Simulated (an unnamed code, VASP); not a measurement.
**Cross-check of C (Graphite) between VASP and the unnamed code**

Aim: how closely do two programs agree when they are given the same cell, functional and k mesh? The cell is taken from a series of runs on this material, whose earlier steps may have relaxed, scaled, displaced or heated it; both programs get it as it stands.

Method: plane waves, with VASP 6.6.1 beside it; RPBE, in the unnamed code.

## Step 1: The starting structure

The structure is hexagonal, space group P6_3/mmc (No. 194). The conventional cell has a = 2.477 Å, b = 2.477 Å, c = 9.777 Å, α = 90.00°, β = 90.00°, γ = 120.00°. C has 3 C at 1.43 Å nearest. Nearest to C lie 3 C at 1.43 Å.

As a file:

```cif
data_structure
_symmetry_space_group_name_H-M 'P 1'
_symmetry_Int_Tables_number 1
_cell_length_a 2.4771
_cell_length_b 2.4771
_cell_length_c 9.7769
_cell_angle_alpha 90.000
_cell_angle_beta 90.000
_cell_angle_gamma 120.000
_cell_volume 51.95
loop_
_atom_site_label
_atom_site_type_symbol
_atom_site_fract_x
_atom_site_fract_y
_atom_site_fract_z
_atom_site_occupancy
C1 C 0.00000 0.00000 0.75000 1
C2 C 0.00000 0.00000 0.25000 1
C3 C 0.33333 0.66667 0.75000 1
C4 C 0.66667 0.33333 0.25000 1
```

## Step 2: unnamed code: zone-centre phonons, RPBE

The unnamed code runs on its default PAW (the set named soft_2) files.

Second derivatives magnify differences that forces hide, and they need a tight electronic threshold.

input.yaml

```yaml
crystal:
  lattice:
    - [2.4770676148, 0.0, 0.0]
    - [-1.2385338074, 2.1452034813, 0.0]
    - [0.0, 0.0, 9.7768694701]
  atoms:
    - { symbol: C, position: [0.0, 0.0, 0.75] }
    - { symbol: C, position: [0.0, 0.0, 0.25] }
    - { symbol: C, position: [0.3333333333, 0.6666666667, 0.75] }
    - { symbol: C, position: [0.6666666667, 0.3333333333, 0.25] }
kpoints:
  mp_grid: { grid: [24, 24, 6] }
hamiltonian:
  xc: rpbe
scf:
  occupations: { method: methfessel_paxton, width: 0.2 }
output:
  eigenvalues: true
phonons:
  method: dfpt
```

Started as:

```console
$ dft run input.yaml --threads 8 --pin off --max-ram 14336MiB --backend cpu --events-out ev --progress --plain --runs-dir out
```

Numbers of over 12 decimals in the logs are rounded to 6 here.

Output:

```text
zone centre: on kpoints.mp_grid the ground state, and the responses unless they are solved on pairs of k-points, stand on 628 of the mesh's 3456 k-points, reduced under 4 symmetry operations, with k and −k counted as one. Each operation leaves every solved displacement unchanged or reverses it
Engine: dft, x86_64-unknown-linux-gnu
Pseudopotentials: kind: paw
Pseudopotential: C, paw, valence charge 4, recommended cutoff 420 eV (normal), C.paw
Functional definition: RPBE
  parameter kappa = 0.804
  parameter beta = 0.066725
  exchange = rpbe_x(kappa = kappa, mu = beta*pi^2/3)
  correlation = pbe_c(beta = beta)
Crystal: 4 atoms, lattice volume = 51.952 Å³
Basis set: ecut = 420 eV, 987 PW (Γ), exchange–correlation on 36×36×144 points (8 copies of the dense FFT grid, shifted against one another)
Bands: 12, of which v1, the nominal top of the filled ones, is band 8 counted from 1 (7 counted from 0)
Symmetry: 24 space group operations
k-points: 628 of 3456 (irreducible under 4 space group operations, time reversal used)
Non-local potential: C, projectors of the file, l = 0: 2, l = 1: 2, l = 2: 1
PAW form: soft (Blöchl's): semilocal exchange-correlation on the pseudo side does not see the compensation charge
PAW frozen core: C, regenerated for the run's functional, and the local potential with it (the file was generated under x = pbe(κ = 0.804, μ = 0.219515), c = pbe(β = 0.066725))
PAW one-centre angular grid: C, 110 points (default); XC on 64 Gauss nodes
Initial density: superposition of atomic densities (neutral atoms: chi_scale 0, normalization atom), corrected by the library's trained network
Initial wavefunctions: pseudopotential atomic-orbital guess
Functional: x = rpbe, c = pbe(β = 0.066725)
SCF iter   1: F=—  HF=-1009.025913 eV  |F-HF|=—  |Δ(HF+E_count)|=         —  Δρ=4.12e-3  dr2=7.67e-3  ethr=1.77e-3  ⟨swp⟩=5.0  Hψ=43965  notcnv=0
preconditioner: auto → none  [metal: Δε(μ)=0.000 eV  Ē_g=15.170 eV  σ=0.200 eV  W_gap=0.00  n_scr=6 (ndim 8)  ℏωp=20.6 eV  f_vac=0.328  D(μ)=0.12/eV (n_scr^D=0)  sad-step TF]
SCF iter   2: F=—  HF=-1009.028465 eV  |F-HF|=—  |Δ(HF+E_count)|=   2.55e-3  S|Δr|=    0.00e0  Δρ=2.53e-3  dr2=4.50e-3  ethr=4.79e-5  ⟨swp⟩=2.0  Hψ=14995  notcnv=0
SCF iter   3: F=—  HF=-1009.028229 eV  |F-HF|=—  |Δ(HF+E_count)|=   2.36e-4  S|Δr|=    0.00e0  Δρ=4.51e-4  dr2=1.32e-4  ethr=2.81e-5  ⟨swp⟩=2.8  Hψ=14017  notcnv=0
SCF iter   4: F=—  HF=-1009.027878 eV  |F-HF|=—  |Δ(HF+E_count)|=   3.52e-4  S|Δr|=    0.00e0  Δρ=7.06e-5  dr2=1.10e-6  ethr=8.23e-7  ⟨swp⟩=2.8  Hψ=11653  notcnv=0
SCF iter   5: F=—  HF=-1009.027875 eV  |F-HF|=—  |Δ(HF+E_count)|=   2.13e-6  S|Δr|=    0.00e0  Δρ=3.86e-5  dr2=6.58e-7  ethr=6.85e-9  ⟨swp⟩=2.0  Hψ=12598  notcnv=0
SCF iter   6: F=—  HF=-1009.027875 eV  |F-HF|=—  |Δ(HF+E_count)|=   1.70e-7  S|Δr|=    0.00e0  Δρ=1.08e-5  dr2=2.57e-8  ethr=4.11e-9  ⟨swp⟩=2.3  Hψ=12531  notcnv=0
SCF iter   7: F=—  HF=-1009.027875 eV  |F-HF|=—  |Δ(HF+E_count)|=   2.41e-8  S|Δr|=    0.00e0  Δρ=1.41e-6  dr2=1.62e-9  ethr=1.60e-10  ⟨swp⟩=2.1  Hψ=12338  notcnv=0
SCF iter   8: F=—  HF=-1009.027875 eV  |F-HF|=—  |Δ(HF+E_count)|=   3.90e-9  S|Δr|=    0.00e0  Δρ=2.41e-7  dr2=1.22e-11  ethr=1.01e-11  ⟨swp⟩=2.5  Hψ=12736  notcnv=0
SCF iter   9: F=-1009.027875 eV  HF=-1009.027875 eV  |F-HF|=1.80e-11  |Δ(HF+E_count)|=  2.59e-11  S|Δr|=    0.00e0  Δρ=4.68e-8  dr2=2.52e-12  ethr=1.00e-12  ⟨swp⟩=6.7  Hψ=36418  notcnv=0
SCF 1 converged in 9 iterations: F = -1009.027875 eV  dr2 = 2.52e-12
  greatest PAW one-centre occupation: 0.673 electrons in one spin orbital (limit 2), on the C atom at site 1 (counted from 0), in its partial waves of l = 0
DFPT response loops at Γ: preconditioner auto → none (partly filled bands, converged f_vac=0.324); β = 0.50; Broyden in place of MSR1
SCF converged after 9 iterations
Stability not checked: this state was not tested for a lower state beside it, because cold or Methfessel-Paxton smearing, or corrected tetrahedra, fill the levels in a way that the test cannot read (fill_not_monotonic; see scf.lower_state_search)
Free energy (F): -1009.027875 eV
Harris-Foulkes:  -1009.027875 eV  (|F-HF|=1.80e-11)
Internal energy: -1009.027119 eV  (E = F + TS)
E sigma→0 (E₀):  -1009.027686 eV
Entropy (-TS):   -0.000756 eV (-0.189 meV/atom)
Fermi energy:    3.511489 eV
Step filling:    the computed levels leave a gap of 0.0000 eV = 0.0 smearing widths at the electron count; against every level under it full and every level over it empty, smearing changes F+E_penalty+E_count by -0.626 meV and its σ→0 estimate by -0.437 meV
--- Per-component energies (eV) ---
  E_band       = -89.871007
  E_kinetic    = 361.525347
  E_local      = -1105.224542  (includes V_loc(G=0)·N_el)
  E_nonlocal   = 106.338029
  E_hartree    = 405.083552
  E_xc         = -192.176550
  E_vxc        = -237.424077  (∫ρ·V_xc dr)
  E_paw        = -401.656071  (= ΣΔE_a)
  E_vpaw       = -25.252842  (= ΣTr[D̂ρ^β])
  E_aug_tail   = 0.000024  (compensation charges beyond the density's cutoff)
  E_ewald      = -182.857651
  E_core_change = -0.059258  (= ΣΔE_core)
  E_smearing   = -0.000756  (= −TS)
  E_closure    = -0.000000  (closes the sum)
  Σ components = -1009.027875   (vs F -1009.027875, Δ=0.00e0)
--- Band table (eV; the first three rows and the last of 628) ---
  k-point 0: bands = [... 4 lower, 0.4656, 0.4656, 0.4658, 0.4658, 6.3820, 8.6068, 11.5058, 11.7639]
  k-point 1: bands = [... 4 lower, 0.4659, 0.4659, 0.4660, 0.4660, 6.4791, 8.3310, 11.7642, 11.7642]
  k-point 2: bands = [... 4 lower, 0.4659, 0.4659, 0.4660, 0.4660, 6.7629, 7.7701, 11.7644, 11.7644]
  k-point 627: bands = [... 4 lower, -5.3910, -5.3910, 0.8077, 0.8077, 6.3006, 6.3006, 12.7476, 12.7476]
--- Phonons (Γ-DFPT): 4 representative perturbations + reference, on 628 of 3456 k-points (Σ response iterations 12) ---
  k mesh reduced under 4 symmetry operations, with k and −k counted as one. Each operation leaves every solved displacement unchanged or reverses it
  ASR residual: 1.238e-3 → 0.000e0 eV/Å²; symmetrization residual: 4.790e-7 eV/Å²
  ASR residual per site (eV/Å²): 1.24e-3 1.24e-3 4.10e-4 4.10e-4
  Γ frequencies (cm⁻¹): 0.00 0.00 0.00 2.61 2.61 26.06 860.39 860.43 1515.29 1515.29 1515.30 1515.30
  non-analytic LO–TO correction: not included (Born effective charges unavailable; polar crystals: no LO–TO splitting at Γ)
```

The job ended after 14 s (8 threads of Intel Xeon Platinum 8488C (Sapphire Rapids), shared host; peak memory 1.5 GiB).

(Part 1 of 2 ends here.)

[Lines on the potential files, build, host, timing and source positions are cut from VASP's logs without a mark.]

[Logs are printed without paths, hosts, clocks, repeated set-up lines and the standing remarks that a program may print on its own settings, such as how far it seeks lower states.]

[Hosts, paths, dates, database ids (printed as entryN), source tags and the programs' standing remarks are cut or masked in the printed files.]

[VASP runs that did not converge can be left out without a line of their own.]
